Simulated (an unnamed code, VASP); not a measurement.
## ZrO2 in two plane-wave programs

Wanted: the spread between two codes on one cell, functional and k mesh. The cell is a member of a volume series, scaled by 1.04 from a relaxed one, so a pressure remains.

Program: the unnamed code. Level of theory: plane waves, with VASP 6.6.1 beside it; zone-centre phonons at LDA. Results are calculated unless marked as measured.

## (1) The starting structure

It takes space group Fm-3m (No. 225, cubic). Conventional cell: a = 5.097 Å, b = 5.097 Å, c = 5.097 Å, α = 90.00°, β = 90.00°, γ = 90.00°. Nearest to Zr lie 8 O at 2.21 Å. O has 4 Zr at 2.21 Å nearest. Farther neighbours and most contacts between anions are not listed.

As a file:

```
Zr O
1.0
     0.00000    2.54857    2.54857
     2.54857    0.00000    2.54857
     2.54857    2.54857    0.00000
Zr O
1 2
Direct
  0.00000 0.00000 0.00000
  0.25000 0.25000 0.25000
  0.75000 0.75000 0.75000
```

## (2) VASP: zone-centre phonons, LDA

Second derivatives magnify differences that forces hide, and they need a tight electronic threshold.

Lines of VASP's logs that name or quote its potential files are left out.

Input file INCAR:

```
SYSTEM = ZrO2
PREC = Accurate
ENCUT = 560
EDIFF = 1E-08
NELM = 100
ISMEAR = 0
SIGMA = 0.03
LREAL = .FALSE.
ALGO = Normal
GGA = CA
NBANDS = 18
LASPH = .TRUE.
LORBIT = 11
LWAVE = .FALSE.
LCHARG = .FALSE.
KPAR = 4
IBRION = 8
LEPSILON = .TRUE.
LPEAD = .TRUE.
ISIF = 2
```

Input file POSCAR:

```
ZrO2
1.0
    0.0000000000      2.5485663917      2.5485663917
    2.5485663917      0.0000000000      2.5485663917
    2.5485663917      2.5485663917      0.0000000000
Zr O
1 2
Direct
    0.0000000000      0.0000000000      0.0000000000
    0.2500000000      0.2500000000      0.2500000000
    0.7500000000      0.7500000000      0.7500000000
```

Input file KPOINTS:

```
Automatic mesh
0
Gamma
14 14 14
0 0 0
```

Potentials, in the order of the species: Zr_sv and O (LDA family, release 64).

Started as:

```
mpirun -np 4 vasp_std
```

Numbers of over 12 decimals in the logs are rounded to 6 here.

Log:

```text
[banner, memory and clock lines left out]
running    4 mpi-ranks, on    1 nodes
 distrk:  each k-point on    1 cores,    4 groups
 distr:  one band on    1 cores,    1 groups

 POSCAR found type information on POSCAR ZrO
 POSCAR found :  2 types and       3 ions
 LDA part: xc-table for (Slater(with rela. corr.)+CA(PZ))
 , standard interpolation
 POSCAR, INCAR and KPOINTS ok, starting setup
 FFT: planning ... GRIDC
 FFT: planning ... GRID_SOFT
 FFT: planning ... GRID
 WAVECAR not read
 entering main loop
       N       E                     dE             d eps       ncg     rms          rms(c)
DAV:   1     0.191837769701E+03    0.19184E+03   -0.15022E+04  3744   0.145E+03
DAV:   2    -0.281211477978E+02   -0.21996E+03   -0.21465E+03  4646   0.370E+02
DAV:   3    -0.372756005545E+02   -0.91545E+01   -0.91170E+01  4966   0.731E+01
DAV:   4    -0.375360402584E+02   -0.26044E+00   -0.26023E+00  5300   0.958E+00
DAV:   5    -0.375406194665E+02   -0.45792E-02   -0.45789E-02  4654   0.121E+00    0.243E+01
DAV:   6    -0.315251341438E+02    0.60155E+01   -0.25412E+01  3878   0.408E+01    0.885E+00
DAV:   7    -0.314044782809E+02    0.12066E+00   -0.14226E+00  5024   0.871E+00    0.690E+00
DAV:   8    -0.313343760970E+02    0.70102E-01   -0.24727E-01  3860   0.457E+00    0.855E-01
DAV:   9    -0.313315632072E+02    0.28129E-02   -0.24434E-02  4606   0.120E+00    0.474E-01
DAV:  10    -0.313315803186E+02   -0.17111E-04   -0.39571E-03  3950   0.633E-01    0.219E-01
DAV:  11    -0.313315301474E+02    0.50171E-04   -0.10244E-03  3770   0.307E-01    0.107E-01
DAV:  12    -0.313314821170E+02    0.48030E-04   -0.18608E-04  3890   0.120E-01    0.782E-03
DAV:  13    -0.313314817544E+02    0.36261E-06   -0.32384E-06  4468   0.173E-02    0.320E-03
DAV:  14    -0.313314816891E+02    0.65246E-07   -0.50102E-07  4864   0.507E-03    0.397E-03
DAV:  15    -0.313314816660E+02    0.23090E-07   -0.72792E-08  4194   0.244E-03    0.504E-04
DAV:  16    -0.313314816658E+02    0.22692E-09   -0.38644E-09  1928   0.509E-04
   1 F= -.31331482E+02 E0= -.31331482E+02  d E =-.674156E-27
 Linear response reoptimize wavefunctions to high precision
DAV:   1    -0.313314816659E+02   -0.50022E-10   -0.30899E-09  3754   0.383E-04
DAV:   2    -0.313314816659E+02   -0.25466E-10   -0.10555E-10  1890   0.708E-05
 Linear response to external field (no local field effect), progress :
  Direction:   1
       N       E                     dE             d eps       ncg     rms          rms(c)
RMM:   1    -0.449595328323E+00   -0.44960E+00   -0.19120E+00  4863   0.400E+00
RMM:   2    -0.470517641892E+00   -0.20922E-01   -0.41201E-02  4873   0.904E-01
RMM:   3    -0.474311244026E+00   -0.37936E-02   -0.19523E-02  5481   0.360E-01
RMM:   4    -0.474832096554E+00   -0.52085E-03   -0.33603E-03  5615   0.143E-01
RMM:   5    -0.474931179904E+00   -0.99083E-04   -0.67794E-04  5504   0.582E-02
RMM:   6    -0.474950175764E+00   -0.18996E-04   -0.19177E-04  5320   0.264E-02
RMM:   7    -0.474954407923E+00   -0.42322E-05   -0.12363E-04  5213   0.123E-02
RMM:   8    -0.474955948249E+00   -0.15403E-05   -0.17816E-04  5199   0.621E-03
RMM:   9    -0.474956402846E+00   -0.45460E-06   -0.99781E-05  5176   0.326E-03
RMM:  10    -0.474956603047E+00   -0.20020E-06   -0.62181E-05  5027   0.180E-03
RMM:  11    -0.474956674844E+00   -0.71797E-07   -0.36111E-05  4604   0.996E-04
RMM:  12    -0.474956704380E+00   -0.29536E-07   -0.22341E-05  3846   0.588E-04
RMM:  13    -0.474956716824E+00   -0.12444E-07   -0.14021E-05  3377   0.353E-04
RMM:  14    -0.474956721841E+00   -0.50167E-08   -0.85581E-06  2779   0.227E-04
RMM:  15    -0.474956723908E+00   -0.20670E-08   -0.56337E-06  2236   0.151E-04
RMM:  16    -0.474956724813E+00   -0.90493E-09   -0.33663E-06  1926   0.113E-04
RMM:  17    -0.474956725168E+00   -0.35536E-09   -0.22117E-06  1590   0.873E-05
RMM:  18    -0.474956725341E+00   -0.17325E-09   -0.12904E-06  1236   0.730E-05
RMM:  19    -0.474956725440E+00   -0.98959E-10   -0.85816E-07   987   0.635E-05
RMM:  20    -0.474956724877E+00    0.56360E-09   -0.50539E-07   831   0.582E-05
RMM:  21    -0.474956724912E+00   -0.35552E-10   -0.34005E-07   767   0.548E-05
RMM:  22    -0.474956724905E+00    0.75340E-11   -0.19477E-07   708   0.529E-05
RMM:  23    -0.474956724908E+00   -0.30654E-11   -0.12818E-07   636   0.515E-05
RMM:  24    -0.474956724897E+00    0.11131E-10   -0.70881E-08   555   0.506E-05
 change of polarisation eV/A/(eV/A) component  1 :     0.950    -0.000    -0.027
 dielectric tensor                  component  1 :     6.192    -0.001    -0.148
 Linear response to external field (no local field effect), progress :
  Direction:   2
       N       E                     dE             d eps       ncg     rms          rms(c)
RMM:   1    -0.398300200719E+00   -0.39830E+00   -0.16416E+00  4828   0.390E+00
RMM:   2    -0.415215150347E+00   -0.16915E-01   -0.33214E-02  4831   0.864E-01
RMM:   3    -0.418257792148E+00   -0.30426E-02   -0.16029E-02  5464   0.333E-01
[...]
RMM:  10    -0.464006991917E+00   -0.17886E-04   -0.73070E-05 21709   0.499E-03    0.509E-04
RMM:  11    -0.464010655744E+00   -0.36638E-05   -0.40781E-05 21390   0.233E-03    0.277E-04
RMM:  12    -0.464012095205E+00   -0.14395E-05   -0.26766E-05 21417   0.124E-03    0.651E-05
RMM:  13    -0.464012559986E+00   -0.46478E-06   -0.15377E-05 20891   0.643E-04    0.241E-05
[...]
RMM:  15    -0.464002739299E+00   -0.39746E-07   -0.52213E-06 15336   0.208E-04    0.127E-05
RMM:  16    -0.464002856860E+00   -0.11756E-06   -0.33005E-06 13493   0.130E-04    0.199E-06
 change of polarisation eV/A/(eV/A) component  2 :     0.003     0.890    -0.003
 dielectric tensor                  component  2 :     0.017     5.863    -0.016
 Linear response to external field, progress :
  Direction:   3
       N       E                     dE             d eps       ncg     rms          rms(c)
RMM:   1    -0.443234572774E+00   -0.44323E+00   -0.18956E+00 11125   0.397E+00
RMM:   2    -0.460081692961E+00   -0.16847E-01   -0.36021E-02 11120   0.873E-01    0.979E-01
RMM:   3    -0.452188631261E+00    0.78931E-02   -0.18907E-02 14228   0.803E-01    0.541E-01
RMM:   4    -0.460049122350E+00   -0.78605E-02   -0.10107E-02 17032   0.764E-01    0.118E-01
RMM:   5    -0.463240102430E+00   -0.31910E-02   -0.28124E-03 18252   0.254E-01    0.281E-02
RMM:   6    -0.463768597946E+00   -0.52850E-03   -0.71718E-04 20259   0.104E-01    0.165E-02
RMM:   7    -0.464006502985E+00   -0.23791E-03   -0.29351E-04 20125   0.459E-02    0.549E-03
RMM:   8    -0.463955166300E+00    0.51337E-04   -0.20351E-04 20550   0.205E-02    0.399E-03
RMM:   9    -0.463980590000E+00   -0.25424E-04   -0.11972E-04 21254   0.102E-02    0.185E-03
RMM:  10    -0.463995530734E+00   -0.14941E-04   -0.79207E-05 21842   0.492E-03    0.779E-04
RMM:  11    -0.464002438421E+00   -0.69077E-05   -0.48040E-05 21123   0.246E-03    0.199E-04
RMM:  12    -0.464003582933E+00   -0.11445E-05   -0.31105E-05 21660   0.131E-03    0.281E-05
RMM:  13    -0.464003706478E+00   -0.12355E-06   -0.19533E-05 20061   0.665E-04    0.412E-05
RMM:  14    -0.464004070556E+00   -0.36408E-06   -0.12497E-05 18982   0.368E-04    0.181E-05
RMM:  15    -0.464004100209E+00   -0.29653E-07   -0.79538E-06 15343   0.208E-04    0.110E-05
RMM:  16    -0.464004235413E+00   -0.13520E-06   -0.51241E-06 13521   0.129E-04    0.305E-06
 change of polarisation eV/A/(eV/A) component  3 :    -0.001     0.004     0.890
 dielectric tensor                  component  3 :    -0.005     0.022     5.863
 Linear response DOF=           2
 Linear response progress:
  Degree of freedom:   1/  2
       N       E                     dE             d eps       ncg     rms          rms(c)
RMM:   1    -0.709860280091E+00   -0.70986E+00    0.18270E+00 10897   0.121E+01
RMM:   2    -0.668985146571E+00    0.40875E-01   -0.99328E-02 13625   0.218E+00    0.198E-01
RMM:   3    -0.670624838476E+00   -0.16397E-02   -0.29981E-02 15923   0.644E-01    0.747E-02
RMM:   4    -0.672250585363E+00   -0.16257E-02   -0.89996E-03 20612   0.273E-01    0.456E-02
RMM:   5    -0.672566572390E+00   -0.31599E-03   -0.61022E-04 20494   0.950E-02    0.145E-02
RMM:   6    -0.672546326280E+00    0.20246E-04   -0.12314E-04 21152   0.419E-02    0.243E-03
RMM:   7    -0.672530230255E+00    0.16096E-04   -0.23026E-05 21679   0.189E-02    0.177E-03
RMM:   8    -0.672529837283E+00    0.39297E-06   -0.15124E-05 21495   0.934E-03    0.138E-03
RMM:   9    -0.672530638443E+00   -0.80116E-06   -0.14458E-05 21123   0.522E-03    0.513E-04
RMM:  10    -0.672530768303E+00   -0.12986E-06   -0.10212E-05 21757   0.305E-03    0.866E-05
RMM:  11    -0.672530452254E+00    0.31605E-06   -0.82149E-06 22995   0.187E-03    0.157E-04
RMM:  12    -0.672530795810E+00   -0.34356E-06   -0.59401E-06 22556   0.115E-03    0.156E-04
RMM:  13    -0.672529687666E+00    0.11081E-05   -0.51152E-06 21442   0.807E-04    0.166E-04
RMM:  14    -0.672531357622E+00   -0.16700E-05   -0.38301E-06 20901   0.633E-04    0.730E-05
[...]
RMM:  30    -0.672535241407E+00   -0.15046E-07   -0.22790E-07 13368   0.136E-05    0.353E-06
RMM:  31    -0.672535246978E+00   -0.55714E-08   -0.21341E-07 11161   0.113E-05    0.377E-06
RMM:  32    -0.672535237543E+00    0.94350E-08   -0.17406E-07 10367   0.960E-06    0.441E-06
RMM:  33    -0.672535249733E+00   -0.12190E-07   -0.16272E-07 10781   0.839E-06    0.428E-06
RMM:  34    -0.672535278065E+00   -0.28332E-07   -0.13477E-07 16071   0.813E-06    0.335E-06
RMM:  35    -0.672535282620E+00   -0.45547E-08   -0.12446E-07 10793   0.635E-06    0.338E-06
RMM:  36    -0.672535289842E+00   -0.72220E-08   -0.10431E-07 10984   0.575E-06    0.320E-06
RMM:  37    -0.672535285571E+00    0.42713E-08   -0.96077E-08  9623   0.501E-06    0.348E-06
 first order change of Fermi-energy   0.44830E-03
 force on displaced ion       1 direction 1 :  -4.242   0.000   0.000
 Born effective charge ion    1 direction 1 :   5.732   0.000   0.000
 Linear response progress:
  Degree of freedom:   2/  2
       N       E                     dE             d eps       ncg     rms          rms(c)
RMM:   1    -0.371116454159E+00   -0.37112E+00    0.16549E-01 34614   0.351E+00
RMM:   2    -0.357772149934E+00    0.13344E-01   -0.11360E-02 28421   0.684E-01    0.196E-01
RMM:   3    -0.359151159972E+00   -0.13790E-02   -0.22363E-03 30992   0.249E-01    0.105E-01
RMM:   4    -0.360915224697E+00   -0.17641E-02   -0.84050E-04 30362   0.171E-01    0.215E-02
RMM:   5    -0.361010778479E+00   -0.95554E-04   -0.31667E-04 36281   0.613E-02    0.625E-03
RMM:   6    -0.361043536010E+00   -0.32758E-04   -0.41820E-05 37777   0.227E-02    0.397E-03
RMM:   7    -0.361026075489E+00    0.17461E-04   -0.85677E-06 36772   0.105E-02    0.115E-03
RMM:   8    -0.361038317317E+00   -0.12242E-04   -0.21126E-06 37741   0.484E-03    0.581E-04
RMM:   9    -0.361043181426E+00   -0.48641E-05    0.43935E-08 39072   0.240E-03    0.188E-04
RMM:  10    -0.361042622182E+00    0.55924E-06   -0.92956E-07 39836   0.115E-03    0.623E-05
RMM:  11    -0.361042231502E+00    0.39068E-06   -0.25365E-07 40412   0.575E-04    0.377E-05
RMM:  12    -0.361042437149E+00   -0.20565E-06   -0.60848E-07 39540   0.291E-04    0.120E-05
RMM:  13    -0.361042497740E+00   -0.60591E-07    0.14700E-08 41182   0.153E-04    0.703E-06
RMM:  14    -0.361042497429E+00    0.31124E-09   -0.14947E-07 39961   0.817E-05    0.502E-06
RMM:  15    -0.361042511053E+00   -0.13624E-07   -0.30445E-08 39573   0.449E-05    0.229E-06
RMM:  16    -0.361042524533E+00   -0.13480E-07   -0.46315E-08 38728   0.263E-05    0.299E-07
RMM:  17    -0.361042524924E+00   -0.39133E-09   -0.38676E-09 37678   0.156E-05    0.624E-07
 first order change of Fermi-energy   0.40319E-03
 force on displaced ion       2 direction 1 :  -9.852  -0.000  -0.000
 Born effective charge ion    2 direction 1 :  -2.866   0.000   0.000
 Born effective charges drift removed
 Linear response finished
```

[end of part 1 of 2]

[Lines on the potential files, build, host, timing and source positions are cut from VASP's logs without a mark.]

[Logs are printed without paths, hosts, clocks, repeated set-up lines and the standing remarks that a program may print on its own settings, such as how far it seeks lower states.]

[Hosts, paths, dates, database ids (printed as entryN), source tags and the programs' standing remarks are cut or masked in the printed files.]
